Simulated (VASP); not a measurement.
# MnCuO2 (C2/m) in VASP: relaxation of cell and atoms with r2SCAN

Aim: the relaxation of cell and atoms of MnCuO2 with r2SCAN.

Program: VASP 6.6.1. These are calculated values, not measurements. Logs are shortened: lines on timing, memory, paths and dates and some standing lists are left out, and cuts for length are marked.

**1. The cell of the first run**

The structure is monoclinic, space group C2/m (No. 12). Conventional cell: a = 5.575 Å, b = 2.893 Å, c = 5.875 Å, α = 90.00°, β = 103.97°, γ = 90.00°. Mn (site symmetry 2/m) has 6 O at 1.94 to 2.25 Å within 2.6 Å. Within 2.4 Å of Cu (site symmetry 2/m) lie 2 O at 1.83 Å. O (site symmetry m) has 1 Cu at 1.83 Å and 3 Mn at 1.94 to 2.25 Å within 2.4 Å.

**2. Relaxation of cell and atoms, r2SCAN, collinear spin, ferrimagnetic start**

POSCAR

```
MnCuO2
1.0
    2.7876207775     -1.4463831600      0.0000000000
    2.7876207775      1.4463831600      0.0000000000
   -1.4182248592      0.0000000000      5.7007968161
Mn Cu O
1 1 2
Direct
    0.0000000000      0.0000000000      0.0000000000
    0.5000000000      0.5000000000      0.5000000000
    0.5950392200      0.5950392200      0.8200278100
    0.4049607800      0.4049607800      0.1799721900
```

INCAR.step1

```
SYSTEM = MnCuO2
PREC = Accurate
ENCUT = 600
ISMEAR = 0
SIGMA = 0.02
LREAL = .False.
LASPH = .True.
NELM = 150
ISPIN = 2
MAGMOM = 4 -1 0 0
LMAXMIX = 4
GGA = PE
ALGO = Normal
EDIFF = 1E-4
LWAVE = .True.
LCHARG = .False.
KPAR = 4
```

INCAR.step2

```
SYSTEM = MnCuO2
PREC = Accurate
ENCUT = 600
EDIFF = 1E-6
ISMEAR = 0
SIGMA = 0.02
LREAL = .False.
LASPH = .True.
NELM = 150
ALGO = Normal
ISIF = 3
LWAVE = .False.
LCHARG = .False.
ISPIN = 2
MAGMOM = 4 -1 0 0
LORBIT = 11
LMAXMIX = 4
METAGGA = R2SCAN
LMIXTAU = .True.
IBRION = 2
NSW = 80
EDIFFG = -0.005
ISTART = 1
KPAR = 4
```

KPOINTS

```
regular mesh
0
Gamma
  8 8 4
  0 0 0
```

Potentials or basis: VASP PAW PBE potentials, release 64 (Mn_pv, Cu, O).

Launch:

```sh
$ cat potpaw_PBE.64/Mn_pv/POTCAR potpaw_PBE.64/Cu/POTCAR potpaw_PBE.64/O/POTCAR > POTCAR
$ cp INCAR.step1 INCAR
$ mpirun -np 4 vasp_std > vasp.out
$ cp INCAR.step2 INCAR
$ mpirun -np 4 vasp_std > vasp.out
```

OUTCAR:

```text
SYSTEM = MnCuO2
   PREC = Accurate
   ENCUT = 600
   EDIFF = 1E-6
   ISMEAR = 0
   LREAL = .False.
   LASPH = .True.
   NELM = 150
   ISIF = 3
   ISPIN = 2
   LORBIT = 11
   METAGGA = R2SCAN
   IBRION = 2
   NSW = 80
   EDIFFG = -0.005
   ISTART = 1

 ion  position               nearest neighbor table
   1  0.000  0.000  0.000-   3 1.94   3 1.94   4 1.94   4 1.94   3 2.25   4 2.25
   2  0.500  0.500  0.500-   3 1.83   4 1.83
   3  0.595  0.595  0.820-   2 1.83   1 1.94   1 1.94   1 2.25
   4  0.405  0.405  0.180-   2 1.83   1 1.94   1 1.94   1 2.25

  LATTYP: Found a base centered monoclinic cell.
 ALAT       =     5.5752415550
 B/A-ratio  =     0.5188593699
 C/A-ratio  =     1.0536869420
 COS(beta)  =    -0.2414180885

  Lattice vectors:

 A1 = (   2.7876207775,  -1.4463831600,   0.0000000000)
 A2 = (   2.7876207775,   1.4463831600,   0.0000000000)
 A3 = (  -1.4182248592,   0.0000000000,   5.7007968161)

Analysis of symmetry for initial positions (statically):
=====================================================================
 Subroutine PRICEL returns:
 Original cell was already a primitive cell.

 Routine SETGRP: Setting up the symmetry group for a
 base centered monoclinic supercell.

 Subroutine GETGRP returns: Found  4 space group operations
 (whereof  4 operations were pure point group operations)
 out of a pool of  4 trial point group operations.

The static configuration has the point symmetry C_2h.

Analysis of symmetry for dynamics (positions and initial velocities):
=====================================================================
 Subroutine PRICEL returns:
 Original cell was already a primitive cell.

 Routine SETGRP: Setting up the symmetry group for a
 base centered monoclinic supercell.

 Subroutine GETGRP returns: Found  4 space group operations
 (whereof  4 operations were pure point group operations)
 out of a pool of  4 trial point group operations.

The dynamic configuration has the point symmetry C_2h.

Analysis of structural, dynamic, and magnetic symmetry:
=====================================================================
 Subroutine PRICEL returns:
 Original cell was already a primitive cell.

 Routine SETGRP: Setting up the symmetry group for a
 base centered monoclinic supercell.

 Subroutine GETGRP returns: Found  4 space group operations
 (whereof  4 operations were pure point group operations)
[... 121 lines left out ...]
   ISMEAR =     0;   SIGMA  =   0.02  broadening in eV -4-tet -1-fermi 0-gaus
   EFERMI_NEDOS =   21; number of points for ismear=-14 and -15
   IALGO  =     38    algorithm
   IMIX   =      4    mixing-type and parameters
     AMIX     =   0.40;   BMIX     =  1.00
     AMIX_MAG =   1.60;   BMIX_MAG =  1.00
  volume/ion in A,a.u.               =      11.49        77.56
  Fermi-wavevector in a.u.,A,eV,Ry     =   1.508973  2.851545 30.980458  2.276999
  Thomas-Fermi vector in A             =   2.619357
   LORBIT       =     11    0 simple, 1 ext, 2 COOP (PROOUT), +10 PAW based schemes
   METAGGA = R2SCAN    functional components
   LHFCALC =     F    Hartree Fock is set to
   AEXX    =    0.0000 exact exchange contribution
   IVDW    =     0    specifies the selected vdW correction
   LEPSILON=     F    determine dielectric tensor
   LRPA    =     F    only Hartree local field effects (RPA)
 conjugate gradient relaxation of ions
 spin polarized calculation
 Gauss-broadening in eV      SIGMA  =   0.02
  energy-cutoff  :      600.00
  volume of cell :       45.97
 maximum number of plane-waves:      1545
 NGX is ok and might be reduce to    28
   NGX = 13   NGY = 13   NGZ = 23

--------------------------------------- Ionic step        1  -------------------------------------------

 number of electron      35.9999997 magnetization       4.0000002

 Free energy of the ion-electron system (eV)
  ---------------------------------------------------
  ext. energy  EPLUGINS =         0.00000000
  ---------------------------------------------------
  free energy    TOTEN  =       -43.65136106 eV

  energy without entropy =      -43.65136106  energy(sigma->0) =      -43.65136106

------------------------ aborting loop because EDIFF is reached ----------------------------------------

  FORCE on cell =-STRESS in cart. coord.  units (eV):
  Direction    XX          YY          ZZ          XY          YZ          ZX
  --------------------------------------------------------------------------------------
  -------------------------------------------------------------------------------------
  Total        0.0148366      0.0746849      0.1995237      0.0000000      0.0000000      0.0464501
  in kB        0.5170847      2.6029195      6.9538038      0.0000000      0.0000000      1.6188782
  external PRESSURE =       3.3579360 kB  Pullay stress =       0.0000000 kB
[... 177 lines left out ...]
--------------------------------------- Ionic step        6  -------------------------------------------

 number of electron      35.9999997 magnetization       4.0000002

 Free energy of the ion-electron system (eV)
  ---------------------------------------------------
  ext. energy  EPLUGINS =         0.00000000
  ---------------------------------------------------
  free energy    TOTEN  =       -43.65165204 eV

  energy without entropy =      -43.65165204  energy(sigma->0) =      -43.65165204

 E-fermi :   5.5190     XC(G=0): -11.9366

 val. band max:        5.4152018207   @ k =   0.0000   0.0000   0.0000
 cond. band min:       5.6733898697   @ k =  -0.1250   0.1250   0.5000
 fundamental gap:      0.2581880490
 Fermi energy:         5.5190374020

 spin component 1

 k-point     1 :       0.0000    0.0000    0.0000
  band No.  band energies     occupation
      1     -47.9729      1.00000
      2     -47.9271      1.00000
      3     -47.8498      1.00000
      4     -16.1476      1.00000
      5     -14.7879      1.00000
      6      -3.3844      1.00000
[... 637 lines left out ...]
     23      12.8057      0.00000
     24      15.0487      0.00000

 [... further k-points ...]

 spin component 2

 k-point     1 :       0.0000    0.0000    0.0000
  band No.  band energies     occupation
      1     -42.8680      1.00000
      2     -42.8340      1.00000
      3     -41.9166      1.00000
      4     -16.0084      1.00000
      5     -14.6551      1.00000
      6      -2.8071      1.00000
[... 670 lines left out ...]
  FREE ENERGIE OF THE ION-ELECTRON SYSTEM (eV)
  ---------------------------------------------------
  free  energy   TOTEN  =       -43.6516520378 eV

  energy  without entropy=      -43.6516520378  energy(sigma->0) =      -43.65165204

 reached required accuracy - stopping structural energy minimisation

 total charge

# of ion       s       p       d       tot
------------------------------------------
    1        0.307   6.318   4.860  11.485
    2        0.441   0.334   9.234  10.009
    3        1.561   3.509   0.000   5.069
    4        1.561   3.509   0.000   5.069
--------------------------------------------------
tot          3.870  13.668  14.094  31.633

 magnetization (x)

# of ion       s       p       d       tot
------------------------------------------
    1        0.035   0.028   3.703   3.767
    2        0.015   0.010  -0.020   0.006
    3        0.010   0.032   0.000   0.042
    4        0.010   0.032   0.000   0.042
--------------------------------------------------
tot          0.071   0.102   3.684   3.856
```

OSZICAR.step1:

```text
N       E                     dE             d eps       ncg     rms          rms(c)
DAV:   1     0.377373383784E+03    0.37737E+03   -0.20828E+04  7832   0.224E+03
DAV:   2     0.742092411479E+01   -0.36995E+03   -0.35108E+03  7920   0.489E+02
DAV:   3    -0.322988929714E+02   -0.39720E+02   -0.38567E+02  9496   0.165E+02
DAV:   4    -0.336073313037E+02   -0.13084E+01   -0.13067E+01  8504   0.314E+01
DAV:   5    -0.336517450973E+02   -0.44414E-01   -0.44409E-01  9808   0.590E+00    0.254E+01
DAV:   6    -0.290190968582E+02    0.46326E+01   -0.45155E+01 11048   0.111E+02    0.183E+01
DAV:   7    -0.274174524939E+02    0.16016E+01   -0.91348E+00  9784   0.839E+01    0.108E+01
DAV:   8    -0.275076694045E+02   -0.90217E-01   -0.15505E+00 10056   0.137E+01    0.683E+00
DAV:   9    -0.274675020289E+02    0.40167E-01   -0.44174E-01 11704   0.207E+01    0.186E+00
DAV:  10    -0.274556610318E+02    0.11841E-01   -0.16374E-01 10184   0.126E+01    0.715E-01
DAV:  11    -0.274535148840E+02    0.21461E-02   -0.29639E-02 10400   0.285E+00    0.255E-01
DAV:  12    -0.274534286573E+02    0.86227E-04   -0.30870E-03 11072   0.106E+00    0.930E-02
DAV:  13    -0.274534406839E+02   -0.12027E-04   -0.32261E-04  7888   0.196E-01
   1 F= -.27453441E+02 E0= -.27453412E+02  d E =-.571680E-04  mag=     3.9994
```

Run time: 12 min. Hardware: 4 MPI ranks of Intel Xeon Platinum 8259CL at 2.50GHz (Skylake/Cascade Lake), shared host; peak memory 0.37 GiB.

Results:

* Free energy: -43.6517 eV
* Relaxed volume: 11.52 Å³/atom
* Relaxed cell: a = 3.142 Å, b = 3.142 Å, c = 5.877 Å, α = 102.27°, β = 102.27°, γ = 54.90°
* Space group after relaxing (to 0.05 Å): C2/m (No. 12)
* Energy gained by relaxing: 0.1 meV/atom
* Ionic steps: 6
* Pressure after relaxing: 0.0 GPa
* Band gap on the k mesh: 0.26 eV, indirect (least direct gap 0.98 eV)
* Net moment: 4.00 μB per cell
* Site moments: Mn +3.77; Cu +0.01; O +0.04 μB
* Valence electrons inside the program's atomic spheres: Mn 11.48; Cu 10.01; O 5.07

Forces in eV/Å, atoms in the order of the input:
```
Mn   0.000  0.000  0.000
Cu   0.000  0.000  0.000
O    0.002  0.000  0.002
O   -0.002  0.000 -0.002
```

The path:
```tsv
step	energy change (eV)	largest force (eV/Å)	pressure (GPa)	volume (Å³)
1	0.0000	0.0623	0.34	45.97
2	-0.0001	0.0453	-0.33	46.13
3	-0.0003	0.0114	-0.02	46.06
4	-0.0003	0.0079	0.00	46.06
5	-0.0003	0.0109	0.04	46.06
6	-0.0003	0.0026	-0.01	46.08
```

Final structure:
```
Mn Cu O
1.0
     2.78793   -1.44820    0.00279
     2.78793    1.44820    0.00279
    -1.41278    0.00000    5.70492
Mn Cu O
1 1 2
Direct
  0.00000 0.00000 0.00000
  0.50000 0.50000 0.50000
  0.59488 0.59488 0.82030
  0.40512 0.40512 0.17970
```

Levels at points of the mesh, in eV from the valence-band top:
Spin up:
```csv
k point,band 18,band 19,band 20,band 21,band 22,band 23
"(0.00, 0.00, 0.00)",-2.28,-2.24,0.00,1.52,1.96,6.19
"(0.50, 0.00, 0.00)",-1.77,-0.80,-0.77,0.70,3.02,5.81
"(0.50, 0.50, 0.00)",-1.91,-1.61,-0.54,1.47,2.58,5.95
"(0.00, 0.00, 0.50)",-1.44,-1.41,-0.50,1.20,3.33,4.73
"(0.50, 0.00, 0.50)",-1.87,-1.26,-0.17,0.90,3.04,6.81
"(0.50, 0.50, 0.50)",-1.65,-1.04,-1.01,1.12,2.58,5.46
```
Spin down:
| k point | band 13 | band 14 | band 15 | band 16 | band 17 | band 18 | band 19 | band 20 |
| --- | --- | --- | --- | --- | --- | --- | --- | --- |
| (0.00, 0.00, 0.00) | -2.59 | -2.29 | -2.10 | -2.06 | 1.08 | 1.67 | 1.81 | 2.65 |
| (0.50, 0.00, 0.00) | -1.97 | -1.89 | -1.73 | -0.76 | 0.98 | 2.23 | 2.38 | 3.12 |
| (0.50, 0.50, 0.00) | -2.14 | -2.07 | -1.92 | -1.18 | 1.49 | 2.33 | 2.49 | 2.71 |
| (0.00, 0.00, 0.50) | -2.59 | -2.29 | -1.49 | -1.35 | 1.46 | 1.67 | 2.13 | 3.20 |
| (0.50, 0.00, 0.50) | -2.29 | -1.94 | -1.89 | -0.97 | 1.43 | 2.24 | 2.40 | 3.12 |
| (0.50, 0.50, 0.50) | -1.92 | -1.92 | -1.70 | -0.99 | 1.09 | 2.32 | 2.47 | 2.92 |

Caveat: the PAW data sets were made with another functional, which shifts forces and pressure a little. A k mesh can miss the band edges.
